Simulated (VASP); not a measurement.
Li$_{2}$Se (antifluorite): computed properties

Computed with LDA (Ceperley-Alder, Perdew-Zunger), VASP's LDA PAW potentials (set 64) (plane waves; VASP).

| Property | Result |
|---|---|
| space group | Fm-3m (225) |
| cell | a = b = c = 5.857 Å, α = β = γ = 90.00° |
| volume per atom | 16.74 Å³/atom |
| band gap (over mesh and band path) | 2.74 eV |
| smallest direct gap (over mesh and band path) | 3.54 eV |
| Hill bulk modulus | 38.1 GPa |
| Hill shear modulus | 29.2 GPa |
| Poisson's ratio | 0.194 |
| band-edge character without spin-orbit coupling | indirect, Γ to X |
| band gap with spin-orbit coupling | 2.61 eV |
| density | 3.07 g/cm³ |
| optical Γ-point spectrum | 299 (×3), 370 (×3) cm⁻¹ |
| C11 | 73.4 GPa |
| C12 | 20.4 GPa |
| C44 | 31.2 GPa |

Space group Fm-3m (No. 225); a = b = c = 5.857 Å, α = β = γ = 90.00°

```json
[
 {"atom": "Li", "site": "8c", "symmetry": "-43m", "x": "0.2500", "y": "0.2500", "z": "0.2500"},
 {"atom": "Se", "site": "4a", "symmetry": "m-3m", "x": "0.0000", "y": "0.0000", "z": "0.0000"}
]
```
(The calculation used a cell of 3 atoms; values per cell refer to that cell.)

Measured: a 6.002 Å (computed value off by -2.4 %), as given by Syrotyuk et al., Condensed Matter Physics (2015), arXiv:1510.06546. The calculation is for a static lattice, while the measured a holds thermal and zero-point effects, which are part of the difference.

The compound is Li2Se in the antifluorite structure. It was relaxed first, which changed the volume by -7 %. Symmetry was kept, so distortions that lower it aren't found.
